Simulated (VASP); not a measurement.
# Ca2Si in VASP: work function with PBE

Aim: the work function of Ca2Si with PBE.

Program: VASP 6.6.1. These are calculated values, not measurements. Logs are shortened: lines on timing, memory, paths and dates and some standing lists are left out, and cuts for length are marked.

### Step 1. The undisturbed slab

The cell holds a slab with vacuum, 9 atoms: a = 5.070 Å, b = 5.070 Å, c = 25.350 Å, α = 90.00°, β = 90.00°, γ = 120.00°.

### Step 2. Work function, PBE (the (1 1 1) slab of Ca2Si, cut from the database cell, not relaxed)

Input file INCAR:

```
SYSTEM = Ca2Si
ALGO     = Fast           ! electronic algorithm
DIPOL    = 0.5 0.5 0.500
EDIFF    = 1E-6           ! SCF threshold, eV
ENCUT    = 520            ! plane-wave cutoff, eV
GGA      = PE             ! functional
IDIPOL   = 3            
ISIF     = 2              ! what is computed and relaxed
ISMEAR   = 0              ! smearing method
LASPH    = .True.         ! aspherical terms in the spheres
LCHARG   = .True.         ! write CHGCAR
LDIPOL   = .True.       
LELF     = .True.         ! ELF
LREAL    = .False.        ! projectors in reciprocal space
LVACPOTAV= .True.       
LVHAR    = .True.       
LWAVE    = .False.        ! write WAVECAR
NELM     = 60             ! most SCF steps
PREC     = Accurate       ! precision mode
SIGMA    = 0.05           ! smearing width, eV
```

Input file KPOINTS:

```
k-points
0
Gamma
  6 6 1
  0 0 0
```

Input file POSCAR:

```
Ca2Si
1.0
    5.0702848783      0.0000000000      0.0000000000
   -2.5351424392      4.3909955090      0.0000000000
    0.0000000000      0.0000000000     25.3496756687
Ca Si
6 3
Direct
    0.0000000000      0.0000000000      0.2958617735
    0.3333333333      0.6666666667      0.3775170641
    0.6666666667      0.3333333333      0.4591723547
    0.0000000000      0.0000000000      0.5408276453
    0.3333333333      0.6666666667      0.6224829359
    0.6666666667      0.3333333333      0.7041382265
    0.6666666667      0.3333333333      0.3366894188
    0.3333333333      0.6666666667      0.5000000000
    0.0000000000      0.0000000000      0.6633105812
```

Potentials or basis: VASP PAW PBE potentials, release 64 (Ca_sv, Si).

Launch:

```sh
$ cat potpaw_PBE.64/Ca_sv/POTCAR potpaw_PBE.64/Si/POTCAR > POTCAR
$ mpirun -np 1 vasp_std > vasp.out
```

OUTCAR:

```text
SYSTEM = Ca2Si
   EDIFF = 1E-6
   ENCUT = 520
   GGA = PE
   ISIF = 2
   ISMEAR = 0
   LASPH = .True.
   LREAL = .False.
   NELM = 60
   PREC = Accurate

 ion  position               nearest neighbor table
   1  0.000  0.000  0.296-   7 3.10   7 3.10   7 3.10
   2  0.333  0.667  0.378-   8 3.10   7 3.10   7 3.10   7 3.10
   3  0.667  0.333  0.459-   7 3.10   8 3.10   8 3.10   8 3.10
   4  0.000  0.000  0.541-   9 3.10   8 3.10   8 3.10   8 3.10
   5  0.333  0.667  0.622-   8 3.10   9 3.10   9 3.10   9 3.10
   6  0.667  0.333  0.704-   9 3.10   9 3.10   9 3.10
   7  0.667  0.333  0.337-   3 3.10   2 3.10   2 3.10   1 3.10   1 3.10   1 3.10   2 3.10
   8  0.333  0.667  0.500-   2 3.10   5 3.10   3 3.10   3 3.10   4 3.10   4 3.10   4 3.10   3 3.10

   9  0.000  0.000  0.663-   4 3.10   5 3.10   6 3.10   5 3.10   6 3.10   6 3.10   5 3.10

  LATTYP: Found a hexagonal cell.
 ALAT       =     5.0702848783
 C/A-ratio  =     4.9996551036

  Lattice vectors:

 A1 = (   5.0702848783,   0.0000000000,   0.0000000000)
 A2 = (  -2.5351424392,   4.3909955090,   0.0000000000)
 A3 = (   0.0000000000,   0.0000000000,  25.3496756687)

Analysis of symmetry for initial positions (statically):
=====================================================================
 Subroutine PRICEL returns:
 Original cell was already a primitive cell.

 Routine SETGRP: Setting up the symmetry group for a
 hexagonal supercell.

 Subroutine GETGRP returns: Found 12 space group operations
 (whereof  6 operations were pure point group operations)
 out of a pool of 24 trial point group operations.

The static configuration has the point symmetry C_3v.
 The point group associated with its full space group is D_3d.

Analysis of symmetry for dynamics (positions and initial velocities):
=====================================================================
 Subroutine PRICEL returns:
 Original cell was already a primitive cell.

 Routine SETGRP: Setting up the symmetry group for a
 hexagonal supercell.

 Subroutine GETGRP returns: Found 12 space group operations
 (whereof  6 operations were pure point group operations)
 out of a pool of 24 trial point group operations.

The dynamic configuration has the point symmetry C_3v.
 The point group associated with its full space group is D_3d.

 Subroutine INISYM returns: Found 12 space group operations
 (whereof  6 operations are pure point group operations),
 and found     1 'primitive' translations

----------------------------------------------------------------------------------------

                                     Primitive cell

  volume of cell :     564.3750

  direct lattice vectors                    reciprocal lattice vectors
     5.070284878  0.000000000  0.000000000     0.197227577  0.113869395  0.000000000
    -2.535142439  4.390995509  0.000000000     0.000000000  0.227738789  0.000000000
     0.000000000  0.000000000 25.349675669     0.000000000  0.000000000  0.039448236

  length of vectors
     5.070284878  5.070284878 25.349675669     0.227738789  0.227738789  0.039448236

  position of ions in fractional coordinates (direct lattice)
     0.000000000  0.000000000  0.295861774
     0.333333333  0.666666667  0.377517064
     0.666666667  0.333333333  0.459172355
     0.000000000  0.000000000  0.540827645
     0.333333333  0.666666667  0.622482936
     0.666666667  0.333333333  0.704138226
     0.666666667  0.333333333  0.336689419
     0.333333333  0.666666667  0.500000000
     0.000000000  0.000000000  0.663310581

  ion indices of the primitive-cell ions
   primitive index   ion index
                 1           1
                 2           2
                 3           3
                 4           4
                 5           5
                 6           6
                 7           7
                 8           8
                 9           9

----------------------------------------------------------------------------------------

 KPOINTS: k-points

Automatic generation of k-mesh.
 Grid dimensions read from file:
 generate k-points for:    6    6    1

 Generating k-lattice:

  Cartesian coordinates                     Fractional coordinates (reciprocal lattice)
     0.032871263  0.018978232  0.000000000     0.166666667 -0.000000000  0.000000000
     0.000000000  0.037956465  0.000000000     0.000000000  0.166666667  0.000000000
     0.000000000  0.000000000  0.039448236     0.000000000  0.000000000  1.000000000

  Length of vectors
     0.037956465  0.037956465  0.039448236

  Shift w.r.t. Gamma in fractional coordinates (k-lattice)
     0.000000000  0.000000000  0.000000000

 Subroutine IBZKPT returns following result:
 ===========================================

 Found      7 irreducible k-points:

 Following reciprocal coordinates:
            Coordinates               Weight
  0.000000  0.000000  0.000000      1.000000
  0.166667  0.000000  0.000000      6.000000
  0.333333  0.000000  0.000000      6.000000
  0.500000  0.000000  0.000000      3.000000
  0.166667  0.166667  0.000000      6.000000
  0.333333  0.166667  0.000000     12.000000
  0.333333  0.333333  0.000000      2.000000
   k-points           NKPTS =      7   k-points in BZ     NKDIM =      7   number of bands    NBANDS=     43
   number of dos      NEDOS =    301   number of ions     NIONS =      9
   total plane-waves  NPLWV = 307200
   dimension x,y,z NGX =    40 NGY =   40 NGZ =  192
   dimension x,y,z NGXF=    80 NGYF=   80 NGZF=  384
   ions per type =               6   3
   NGX,Y,Z   is equivalent  to a cutoff of  13.12, 13.12, 12.59 a.u.
   NGXF,Y,Z  is equivalent  to a cutoff of  26.23, 26.23, 25.18 a.u.
 SYSTEM =  Ca2Si
   PREC   = accura    normal or accurate (medium, high low for compatibility)
   ISTART =      0    job   : 0-new  1-cont  2-samecut
   ICHARG =      2    charge: 1-file 2-atom 10-const
   ISPIN  =      1    spin polarized calculation?
   LNONCOLLINEAR =      F non collinear calculations
   LSORBIT =      F    spin-orbit coupling
   LASPH  =      T    aspherical Exc in radial PAW
   ENCUT  =  520.0 eV  38.22 Ry    6.18 a.u.   9.43  9.43 47.13*2*pi/ulx,y,z
   NELM   =     60;   NELMIN=  2; NELMDL= -5     # of ELM steps
   EDIFF  = 0.1E-05   stopping-criterion for ELM
   LREAL  =      F    real-space projection
   EDIFFG = 0.1E-04   stopping-criterion for IOM
   NSW    =      0    number of steps for IOM
   IBRION =     -1    ionic relax: 0-MD 1-quasi-New 2-CG
   NFREE  =      0    steps in history (QN), initial steepest desc. (CG)
   ISIF   =      2    stress and relaxation
   ISYM   =      2    0-nonsym 1-usesym 2-fastsym
   POTIM  = 0.5000    time-step for ionic-motion
   TEBEG  =    0.0;   TEEND  =   0.0 temperature during run
   PSTRESS=    0.0 pullay stress
   NELECT =      72.0000    total number of electrons
   NUPDOWN=      -1.0000    fix difference up-down
   EMIN   =  10.00;   EMAX   =-10.00  energy-range for DOS
   EFERMI =   0.00;   METHOD = LEGACY
   ISMEAR =     0;   SIGMA  =   0.05  broadening in eV -4-tet -1-fermi 0-gaus
   EFERMI_NEDOS =   21; number of points for ismear=-14 and -15
   IALGO  =     68    algorithm
   IMIX   =      4    mixing-type and parameters
     AMIX     =   0.40;   BMIX     =  1.00
     AMIX_MAG =   1.60;   BMIX_MAG =  1.00
  volume/ion in A,a.u.               =      62.71       423.18
  Fermi-wavevector in a.u.,A,eV,Ry     =   0.824131  1.557382  9.240974  0.679192
  Thomas-Fermi vector in A             =   1.935763
   LORBIT       =      0    0 simple, 1 ext, 2 COOP (PROOUT), +10 PAW based schemes
   GGA     = PE    functional components
   LHFCALC =     F    Hartree Fock is set to
   AEXX    =    0.0000 exact exchange contribution
   IVDW    =     0    specifies the selected vdW correction
   LEPSILON=     F    determine dielectric tensor
   LRPA    =     F    only Hartree local field effects (RPA)
 non-spin polarized calculation
 RMM-DIIS sequential band-by-band and
 Gauss-broadening in eV      SIGMA  =   0.05
  energy-cutoff  :      520.00
  volume of cell :      564.37
 maximum number of plane-waves:     15254
 NGX is ok and might be reduce to    40
   NGX = 19   NGY = 19   NGZ = 95

 dipolmoment           0.000000      0.000000      0.000000 electrons x Angstroem

 number of electron      72.0000001 magnetization

 dipolmoment           0.000000      0.000000     -0.000001 electrons x Angstroem

 Free energy of the ion-electron system (eV)
  ---------------------------------------------------
  ext. energy  EPLUGINS =         0.00000000
  ---------------------------------------------------
  free energy    TOTEN  =       -30.48680947 eV

  energy without entropy =      -30.48680947  energy(sigma->0) =      -30.48680947

 E-fermi :   0.0235     XC(G=0):  -4.7584

 val. band max:       -0.2519363576   @ k =   0.3333   0.3333   0.0000
 cond. band min:       0.4904965655   @ k =   0.5000   0.0000   0.0000
 fundamental gap:      0.7424329232
 Fermi energy:         0.0234639015

 k-point     1 :       0.0000    0.0000    0.0000
  band No.  band energies     occupation
      1     -41.6968      2.00000
      2     -41.6968      2.00000
      3     -40.8678      2.00000
      4     -40.8487      2.00000
      5     -40.8247      2.00000
      6     -40.8222      2.00000
[... 35 lines left out ...]
     42       1.8126      0.00000
     43       2.0316      0.00000

 k-point     2 :       0.1667    0.0000    0.0000
  band No.  band energies     occupation
      1     -41.6967      2.00000
      2     -41.6967      2.00000
      3     -40.8659      2.00000
      4     -40.8487      2.00000
      5     -40.8252      2.00000
      6     -40.8234      2.00000
[... 222 lines left out ...]
 k-point     7 :       0.3333    0.3333    0.0000
  band No.  band energies     occupation
      1     -41.6965      2.00000
      2     -41.6964      2.00000
      3     -40.8538      2.00000
      4     -40.8538      2.00000
      5     -40.8275      2.00000
      6     -40.8275      2.00000
[... 35 lines left out ...]
     42       2.1539      0.00000
     43       2.4645      0.00000

------------------------ aborting loop because EDIFF is reached ----------------------------------------

  FORCE on cell =-STRESS in cart. coord.  units (eV):
  Direction    XX          YY          ZZ          XY          YZ          ZX
  --------------------------------------------------------------------------------------
  -------------------------------------------------------------------------------------
  Total       -3.3711102     -3.3711102      0.0187970      0.0000000      0.0000000      0.0000000
  in kB       -9.5700846     -9.5700846      0.0533618      0.0000000      0.0000000      0.0000000
  external PRESSURE =      -6.3622691 kB  Pullay stress =       0.0000000 kB

 VOLUME and BASIS-vectors are now :
 -----------------------------------------------------------------------------
  energy-cutoff  :      520.00
  volume of cell :      564.37
      direct lattice vectors                 reciprocal lattice vectors
     5.070284878  0.000000000  0.000000000     0.197227577  0.113869395  0.000000000
    -2.535142439  4.390995509  0.000000000     0.000000000  0.227738789  0.000000000
     0.000000000  0.000000000 25.349675669     0.000000000  0.000000000  0.039448236

 POSITION                                       TOTAL-FORCE (eV/Angst)
 -----------------------------------------------------------------------------------
      0.00000      0.00000      7.50000         0.000000     -0.000000      0.099868
     -0.00000      2.92733      9.56994         0.000000      0.000000      0.018160
      2.53514      1.46367     11.63987         0.000000     -0.000000      0.024279
      0.00000      0.00000     13.70981        -0.000000      0.000000     -0.024279
     -0.00000      2.92733     15.77974         0.000000     -0.000000     -0.018160
      2.53514      1.46367     17.84968        -0.000000     -0.000000     -0.099868
      2.53514      1.46367      8.53497        -0.000000     -0.000000     -0.158262
     -0.00000      2.92733     12.67484         0.000000      0.000000      0.000000
      0.00000      0.00000     16.81471        -0.000000      0.000000      0.158262
 -----------------------------------------------------------------------------------
    total drift:                                0.000000     -0.000000     -0.000023

  FREE ENERGIE OF THE ION-ELECTRON SYSTEM (eV)
  ---------------------------------------------------
  free  energy   TOTEN  =       -30.4868094725 eV

  energy  without entropy=      -30.4868094725  energy(sigma->0) =      -30.48680947

 vacuum level on the upper side and lower side of the slab         2.531         2.531
```

Run time: 5.1 min. Hardware: 1 thread of Intel Xeon 6975P-C (Granite Rapids), shared host; peak memory 0.7 GiB.

What came out:

| Item | Value |
| --- | --- |
| Free energy | -30.4868 eV |
| Largest force | 0.158 eV/Å |
| Band gap on the k mesh | 0.74 eV, indirect (least direct gap 0.77 eV) |
| Ionisation potential of the upper face | 2.78 eV |

Forces on the atoms (eV/Å):
```
Ca   0.000  0.000  0.100
Ca   0.000  0.000  0.018
Ca   0.000  0.000  0.024
Ca   0.000  0.000 -0.024
Ca   0.000  0.000 -0.018
Ca   0.000  0.000 -0.100
Si   0.000  0.000 -0.158
Si   0.000  0.000  0.000
Si   0.000  0.000  0.158
```
